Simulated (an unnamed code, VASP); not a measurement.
# Si2Ni in two plane-wave programs, part 2 of 2

Aim: how closely do two programs agree when they are given the same cell, functional and k mesh? The structure shown is the end of the unnamed-code relaxation below.

VASP 6.6.1 and the unnamed code.

So far: The starting structure; the unnamed code: relaxation, PBEsol; VASP: single point, PBEsol, pair 1; Comparison.

### Step 6. VASP: single point, PBEsol, pair 2

Level of this step: PBEsol, no spin polarisation; plane waves and PAW (Si, Ni) (VASP).

The same cell, functional, mesh and smearing now go to VASP, with its own data sets.

Input file INCAR:

```
SYSTEM = Si2Ni
PREC = Accurate
ENCUT = 600
EDIFF = 1E-06
NELM = 120
ISMEAR = 1
SIGMA = 0.2
LREAL = .FALSE.
ALGO = Normal
GGA = PS
NBANDS = 15
LASPH = .TRUE.
LORBIT = 11
LWAVE = .FALSE.
LCHARG = .FALSE.
ISIF = 2
GGA_COMPAT = .FALSE.
KPAR = 2
```

Input file POSCAR:

```
Si2Ni
1.0
    0.0391268782      2.7365106351      2.6363347707
    2.7365106351      0.0391268782      2.6363347707
    2.7756375133      2.7756375133      0.0000000000
Si Ni
2 1
Direct
    0.2467816141      0.2467816141      0.2532183859
    0.7532183859      0.7532183859      0.7467816141
    0.0000000000      0.0000000000      0.0000000000
```

Input file KPOINTS:

```
Automatic mesh
0
Gamma
16 16 16
0 0 0
```

The projector-augmented-wave data sets are Si and Ni (PBE family, release 64).

Launch:

```console
$ mpirun -np 2 vasp_std
```

Numbers of over 12 decimals in the logs are rounded to 6 here.

Log:

```text
[banner, memory and clock lines left out]
running    2 mpi-ranks, on    1 nodes
[...]
[... a notice as in an earlier step ...]

 LDA part: xc-table for (Slater+PW92), standard interpolation
 POSCAR, INCAR and KPOINTS ok, starting setup
[...]
entering main loop
       N       E                     dE             d eps       ncg     rms          rms(c)
DAV:   1     0.707907289514E+02    0.70791E+02   -0.86232E+03 18662   0.137E+03
DAV:   2    -0.171210884623E+02   -0.87912E+02   -0.81048E+02 19764   0.240E+02
DAV:   3    -0.211740845127E+02   -0.40530E+01   -0.39538E+01 24482   0.558E+01
DAV:   4    -0.212429009870E+02   -0.68816E-01   -0.68737E-01 21856   0.675E+00
[...]
DAV:  12    -0.189671371973E+02   -0.19072E-04   -0.49043E-05 22950   0.807E-02    0.266E-02
DAV:  13    -0.189671316472E+02    0.55500E-05   -0.15415E-05 24931   0.987E-02    0.501E-03
DAV:  14    -0.189671316617E+02   -0.14415E-07   -0.13953E-06 14585   0.891E-03
   1 F= -.18967132E+02 E0= -.18966955E+02  d E =-.530196E-03
```

Hardware: 2 MPI ranks of Intel Xeon Platinum 8488C (Sapphire Rapids), shared host.

OUTCAR, selected parts (step 6):

```text
  Total       -0.4576343     -0.4576343      0.0125350     -0.4757779      0.0000000      0.0000000
  in kB      -18.5734735    -18.5734735      0.5087428    -19.3098451      0.0000000      0.0000000
  external PRESSURE =     -12.2127347 kB  Pullay stress =       0.0000000 kB

 POSITION                                       TOTAL-FORCE (eV/Angst)
 -----------------------------------------------------------------------------------
      1.38782      1.38782      1.30120        -0.000000     -0.000000     -0.004181
      4.16346      4.16346      3.97147         0.000000      0.000000      0.004181
      0.00000      0.00000      0.00000         0.000000     -0.000000      0.000000
 -----------------------------------------------------------------------------------
    total drift:                               -0.000000     -0.000000      0.000000

  FREE ENERGIE OF THE ION-ELECTRON SYSTEM (eV)
  ---------------------------------------------------
  free  energy   TOTEN  =       -18.9671316617 eV

  energy  without entropy=      -18.9666014652  energy(sigma->0) =      -18.96695493

[... 1 part as in an earlier step ...]

[... 2 further parts left out ...]
[key lines of the parts left out:]
E-fermi :  10.3426
```

The run ends at a pressure of -1.22 GPa, with forces up to 0.0042 eV/Å.

### Step 7. Side by side

What differs besides the data sets and the points named for the pairs above, as far as they apply: the data sets hold 26 valence electrons in the unnamed code (on its PAW soft_1 files) and 18 in VASP. Total energies have different zeros and are not compared.

Both answers:

```
      quantity  unnamed  VASP  difference
pressure (GPa)   -1.29  -1.22       -0.07
```

The largest component of a force difference here is 4 meV/Å.

### Step 8. The unnamed code: relaxation, PBEsol

This run makes the geometry at which the two programs are then compared. The cell compared in this pair holds 38.74 Å³, against 39.48 Å³ for the pair before.

The structure compared here is the end of the unnamed-code relaxation.

Input file input.yaml:

```yaml
crystal:
  lattice:
    - [-0.037398516, 2.6513484072, 2.738348871]
    - [2.6513484072, -0.037398516, 2.738348871]
    - [2.6139498912, 2.6139498912, 0.0]
  atoms:
    - { symbol: Si, position: [0.2523044096, 0.2523044096, 0.2476955904] }
    - { symbol: Si, position: [0.7476955904, 0.7476955904, 0.7523044096] }
    - { symbol: Ni, position: [0.0, 0.0, 0.0] }
  conventional_axes: [[0, 0, 1], [1, -1, 0], [1, 1, -1]]
kpoints:
  mp_grid: { grid: [16, 16, 16] }
hamiltonian:
  xc: pbesol
  pseudopotentials: { kind: paw, paw: { folder: soft_1 }, xc_functional: pbe }
scf:
  occupations: { method: methfessel_paxton, width: 0.2 }
output:
  forces: true
  stress: true
  eigenvalues: true
relax:
  adjacent_minimum: "off"
  f_tol: 0.001
  max_steps: 60
  cell: { stress_tol: 0.01, fix: [a, angles] }
```

Launch:

```console
$ dft run input.yaml --threads 4 --pin off --max-ram 10240MiB --backend cpu --events-out ev --progress --plain --runs-dir out
```

Log:

```text
[...]
Crystal: 3 atoms, lattice volume = 38.492 Å³
Basis set: ecut = 420 eV, 745 PW (Γ), exchange–correlation on 54×54×50 points (8 copies of the dense FFT grid, shifted against one another)
Bands: 17, of which v1, the nominal top of the filled ones, is band 13 counted from 1 (12 counted from 0)
Symmetry: 8 space group operations
[...]
k-points: 621 of 4096
[...]
--- Relaxed structure (5 steps of the walk, 5 accepted, 1 SCFs on fresh bases) ---
[...]
cell:  # Å, volume = 38.7448 Å³
    - [-0.036179, 2.650129, 2.758861]
    - [2.650129, -0.036179, 2.758861]
    - [2.6139498912, 2.6139498912, 0.0]
  atoms:
    - { symbol: Si, position: [0.253502, 0.253502, 0.246498] }
    - { symbol: Si, position: [0.746498, 0.746498, 0.753502] }
    - { symbol: Ni, position: [0, 0, 0] }
[key lines of the parts left out:]
SCF converged after 6 iterations
Free energy (F): -7049.307675 eV
Fermi energy:    13.453683 eV
P = ⅓ Tr σ = 1.7455 GPa (17.455 kbar)
```

Run time: 26 s. Hardware: 4 threads of Arm Neoverse V2, shared host; peak memory 0.69 GiB.

### Step 9. VASP: single point, PBEsol, pair 3

The same cell, functional, mesh and smearing now go to VASP, with its own data sets.

INCAR is that of step 6.

Input file POSCAR:

```
Si2Ni
1.0
   -0.0361790657      2.6501289569      2.7588609253
    2.6501289569     -0.0361790657      2.7588609253
    2.6139498912      2.6139498912      0.0000000000
Si Ni
2 1
Direct
    0.2535018337      0.2535018337      0.2464981663
    0.7464981663      0.7464981663      0.7535018337
    0.0000000000      0.0000000000      0.0000000000
```

KPOINTS is that of step 6.

Launch:

```console
$ mpirun -np 2 vasp_std
```

Log:

```text
[... set-up lines as in an earlier step ...]
 entering main loop
       N       E                     dE             d eps       ncg     rms          rms(c)
DAV:   1     0.720399137636E+02    0.72040E+02   -0.86870E+03 18670   0.139E+03
DAV:   2    -0.170887212712E+02   -0.89129E+02   -0.82087E+02 19981   0.243E+02
DAV:   3    -0.211933602974E+02   -0.41046E+01   -0.40106E+01 24263   0.564E+01
DAV:   4    -0.212629839216E+02   -0.69624E-01   -0.69540E-01 22111   0.685E+00
[...]
DAV:  12    -0.189626835528E+02   -0.17925E-04   -0.44583E-05 23073   0.814E-02    0.252E-02
DAV:  13    -0.189626787781E+02    0.47747E-05   -0.13707E-05 24722   0.931E-02    0.511E-03
DAV:  14    -0.189626787902E+02   -0.12102E-07   -0.12264E-06 13808   0.835E-03
   1 F= -.18962679E+02 E0= -.18962800E+02  d E =0.362400E-03
```

Parts of OUTCAR (step 9):

```text
  Total        0.6409902      0.6409902      0.0218463      0.6353027      0.0000000      0.0000000
  in kB       26.5063015     26.5063015      0.9033898     26.2711080      0.0000000      0.0000000
  external PRESSURE =      17.9719976 kB  Pullay stress =       0.0000000 kB

 POSITION                                       TOTAL-FORCE (eV/Angst)
 -----------------------------------------------------------------------------------
      1.30697      1.30697      1.39875         0.000000      0.000000      0.001826
      3.92092      3.92092      4.11897        -0.000000     -0.000000     -0.001826
      0.00000      0.00000      0.00000         0.000000      0.000000     -0.000000
 -----------------------------------------------------------------------------------
    total drift:                                0.000000      0.000000      0.000000

  FREE ENERGIE OF THE ION-ELECTRON SYSTEM (eV)
  ---------------------------------------------------
  free  energy   TOTEN  =       -18.9626787902 eV

  energy  without entropy=      -18.9630411897  energy(sigma->0) =      -18.96279959

[... 1 part as in an earlier step ...]

[... 2 further parts left out ...]
[key lines of the parts left out:]
E-fermi :  10.6456
```

The run ends at a pressure of 1.80 GPa, with forces up to 0.0018 eV/Å.

### Step 10. Differences

What differs besides the data sets and the points named for the pairs above, as far as they apply: the data sets hold 26 valence electrons in the unnamed code (on its PAW soft_1 files) and 18 in VASP. Total energies have different zeros and are not compared.

The two programs side by side:

```
      quantity  unnamed  VASP  difference
pressure (GPa)    1.75  1.80       -0.05
```

### Step 11. What came out

```
difference in pressure (single point, PBEsol, pair 1) : -0.059 GPa
difference in pressure (single point, PBEsol, pair 2) : -0.068 GPa
difference in pressure (single point, PBEsol, pair 3) : -0.052 GPa
```

The difference in pressure is -0.068 GPa (single point, PBEsol, pair 2), within the 1 GPa picked in this series as the mark of a large difference. The data sets hold unlike numbers of valence electrons (26 in the unnamed code and 18 in VASP), so part of the differences may come from the potentials. 9 further pairs of this series are not shown here. How closely two codes agree says nothing of how well the functional describes the real material.

[Lines on the potential files, build, host, timing and source positions are cut from VASP's logs without a mark.]

[Logs are printed without paths, hosts, clocks, repeated set-up lines and the standing remarks that a program may print on its own settings, such as how far it seeks lower states.]

[Hosts, paths, dates, database ids (printed as entryN), source tags and the programs' standing remarks are cut or masked in the printed files.]

[VASP runs that did not converge can be left out without a line of their own.]
